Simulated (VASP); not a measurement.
# ScHg (R-3m) in VASP: notebook, part 2 of 2

VASP 6.6.1. Earlier steps stand in the parts before.

## 3. Single point, PBEsol (equal xy, yz and zx shear strains of -1 %)

Input file INCAR:

```
PREC = Accurate ; ENCUT = 520
EDIFF = 1E-6 ; ISMEAR = -1
SIGMA = 0.08 ; LREAL = False
LASPH = True ; NELM = 100
ALGO = Normal ; ISIF = 2
LWAVE = False ; LCHARG = False
GGA = PS ; NBANDS = 18
```

Input file KPOINTS:

```
Automatic mesh
0
Gamma
  12 12 12
```

Input file POSCAR:

```
ScHg
1.0
    3.4800000000     -0.0174000000     -0.0174000000
   -0.0174000000      3.4800000000     -0.0174000000
   -0.0174000000     -0.0174000000      3.4800000000
Sc Hg
1 1
Direct
    0.5000000000      0.5000000000      0.5000000000
    0.0000000000      0.0000000000      0.0000000000
```

Potentials or basis: VASP PAW PBE potentials, release 64 (Sc_sv, Hg).

Started as:

```sh
> cat potpaw_PBE.64/Sc_sv/POTCAR potpaw_PBE.64/Hg/POTCAR > POTCAR
> mpirun -np 1 vasp_std > vasp.out
```

OUTCAR:

```text
PREC = Accurate
   ENCUT = 520
   EDIFF = 1E-6
   ISMEAR = -1
   LREAL = False
   LASPH = True
   NELM = 100
   ISIF = 2
   GGA = PS

 ion  position               nearest neighbor table
   1  0.500  0.500  0.500-   2 2.98   2 2.98   2 3.02   2 3.02   2 3.02   2 3.02   2 3.02   2 3.02

   2  0.000  0.000  0.000-   1 2.98   1 2.98   1 3.02   1 3.02   1 3.02   1 3.02   1 3.02   1 3.02

  LATTYP: Found a trigonal (rhomboedric) cell.
 ALAT       =     3.4800869989
 COS(alpha) =    -0.0099745013

  Lattice vectors:

 A1 = (   3.4800000000,  -0.0174000000,  -0.0174000000)
 A2 = (  -0.0174000000,   3.4800000000,  -0.0174000000)
 A3 = (  -0.0174000000,  -0.0174000000,   3.4800000000)

Analysis of symmetry for initial positions (statically):
=====================================================================
 Subroutine PRICEL returns:
 Original cell was already a primitive cell.

 Routine SETGRP: Setting up the symmetry group for a
 trigonal (rhombohedral) supercell.

 Subroutine GETGRP returns: Found 12 space group operations
[... 156 lines left out ...]

 Free energy of the ion-electron system (eV)
  ---------------------------------------------------
  ext. energy  EPLUGINS =         0.00000000
  ---------------------------------------------------
  free energy    TOTEN  =        -8.27569208 eV

  energy without entropy =       -8.23046301  energy(sigma->0) =       -8.25307755

 E-fermi :   4.4302     XC(G=0): -11.1776

 val. band max:        4.4184563035   @ k =   0.5000  -0.0000  -0.0000
 cond. band min:       4.4404963657   @ k =  -0.4167   0.2500   0.1667
 fundamental gap:      0.0220400621
 Fermi energy:         4.4302052286

 k-point     1 :       0.0000    0.0000    0.0000
  band No.  band energies     occupation
      1     -45.4345      2.00000
      2     -24.0971      2.00000
      3     -24.0936      2.00000
      4     -24.0936      2.00000
      5      -4.2009      2.00000
      6      -3.5708      2.00000
[... 481 lines left out ...]
      5      -3.3775      2.00000
      6      -3.1550      2.00000
[... 10 lines left out ...]
     17      11.1078      0.00000
     18      13.8002      0.00000

 [... further k-points ...]
[... 5 lines left out ...]
  --------------------------------------------------------------------------------------
  -------------------------------------------------------------------------------------
  Total       -0.2010787     -0.2010787     -0.2010787      0.1449329      0.1449329      0.1449329
  in kB       -7.6448977     -7.6448977     -7.6448977      5.5102668      5.5102668      5.5102668
  external PRESSURE =      -7.6448977 kB  Pullay stress =       0.0000000 kB

 VOLUME and BASIS-vectors are now :
 -----------------------------------------------------------------------------
  energy-cutoff  :      520.00
  volume of cell :       42.14
      direct lattice vectors                 reciprocal lattice vectors
     3.480000000 -0.017400000 -0.017400000     0.287370763  0.001444074  0.001444074
    -0.017400000  3.480000000 -0.017400000     0.001444074  0.287370763  0.001444074
    -0.017400000 -0.017400000  3.480000000     0.001444074  0.001444074  0.287370763

 POSITION                                       TOTAL-FORCE (eV/Angst)
 -----------------------------------------------------------------------------------
      1.72260      1.72260      1.72260        -0.000000      0.000000      0.000000
      0.00000      0.00000      0.00000         0.000000     -0.000000      0.000000
 -----------------------------------------------------------------------------------
    total drift:                               -0.000000      0.000000      0.000000

  FREE ENERGIE OF THE ION-ELECTRON SYSTEM (eV)
  ---------------------------------------------------
  free  energy   TOTEN  =        -8.2756920836 eV

  energy  without entropy=       -8.2304630101  energy(sigma->0) =       -8.25307755
```

It took 43 s on 1 thread of Intel Xeon 6975P-C (Granite Rapids), shared host; peak memory 0.27 GiB.

What came out:

```
Free energy : -8.2757 eV
Pressure    : -0.8 GPa
```

Stress tensor (GPa, compression positive):
```
-0.76  0.55  0.55
 0.55 -0.76  0.55
 0.55  0.55 -0.76
```

Levels at points of the mesh, in eV from the Fermi level:
```tsv
k point	band 10	band 11	band 12	band 13	band 14	band 15
(0.00, 0.00, 0.00)	-7.14	0.33	0.33	2.48	2.48	2.50
(0.50, 0.00, 0.00)	-5.07	-3.89	-0.01	0.78	0.83	2.27
(0.50, 0.50, 0.00)	-4.08	-1.05	-0.94	0.59	2.06	2.09
(0.50, 0.50, 0.50)	-1.80	-1.80	-1.75	-0.89	3.03	3.03
```

Caveat: the cell differs from its parent crystal (equal xy, yz and zx shear strains of -1 %); the PAW data sets were made with another functional, which shifts forces and pressure a little; spin-orbit coupling is left out, which moves the levels of the heavy elements.

## 4. Single point, PBEsol (equal xy, yz and zx shear strains of +1 %)

Input file INCAR:

```
PREC = Accurate ; ENCUT = 520
EDIFF = 1E-7 ; ISMEAR = -1
SIGMA = 0.08 ; LREAL = False
LASPH = True ; NELM = 60
ALGO = Normal ; ISIF = 2
LWAVE = False ; LCHARG = True
GGA = PS ; LELF = True
LVHAR = True ; NBANDS = 18
```

KPOINTS is that of step 3.

Input file POSCAR:

```
ScHg
1.0
    3.4800000000      0.0174000000      0.0174000000
    0.0174000000      3.4800000000      0.0174000000
    0.0174000000      0.0174000000      3.4800000000
Sc Hg
1 1
Direct
    0.5000000000      0.5000000000      0.5000000000
    0.0000000000      0.0000000000      0.0000000000
```

Started as:

```sh
> cat potpaw_PBE.64/Sc_sv/POTCAR potpaw_PBE.64/Hg/POTCAR > POTCAR
> mpirun -np 1 vasp_std > vasp.out
```

It took 56 s on 1 thread of Intel Xeon 6975P-C (Granite Rapids), shared host; peak memory 0.27 GiB.

The run converged. Its results:

| Property | Result |
| --- | --- |
| Free energy | -8.2758 eV |
| Pressure | -0.7 GPa |

Stress tensor (GPa, compression positive):
```
-0.73 -0.51 -0.51
-0.51 -0.73 -0.51
-0.51 -0.51 -0.73
```

Levels at points of the mesh, in eV from the Fermi level:
| k point | band 10 | band 11 | band 12 | band 13 | band 14 | band 15 |
| --- | --- | --- | --- | --- | --- | --- |
| (0.00, 0.00, 0.00) | -7.13 | 0.33 | 0.33 | 2.47 | 2.49 | 2.49 |
| (0.50, 0.00, 0.00) | -5.07 | -3.89 | -0.01 | 0.79 | 0.83 | 2.27 |
| (0.50, 0.50, 0.00) | -4.08 | -1.05 | -0.94 | 0.59 | 2.06 | 2.09 |
| (0.50, 0.50, 0.50) | -1.82 | -1.77 | -1.77 | -0.89 | 3.03 | 3.03 |

Caveat: the cell differs from its parent crystal (equal xy, yz and zx shear strains of +1 %); the PAW data sets were made with another functional, which shifts forces and pressure a little; spin-orbit coupling is left out, which moves the levels of the heavy elements.

## 5. Summary

```tsv
cell	gap on the mesh (eV)	pressure (GPa)
a = 3.480 Å, angles 91.1°, 2 atoms	none	-0.7
a = 3.480 Å, angles 90.6°, 2 atoms	none	-0.8
a = 3.480 Å, angles 89.4°, 2 atoms	none	-0.7
```

Alike in all rows: task single point; level PBEsol; potentials or basis VASP PAW PBE potentials, release 64 (Sc_sv, Hg); no spin polarisation; k mesh 12 × 12 × 12; cutoff (eV) 520; smearing fermi-dirac 0.08 eV.

Caveats: the PAW data sets were made with another functional, which shifts forces and pressure a little; spin-orbit coupling is left out, which moves the levels of the heavy elements.

Absolute energies hang on the potentials; compare differences alone.
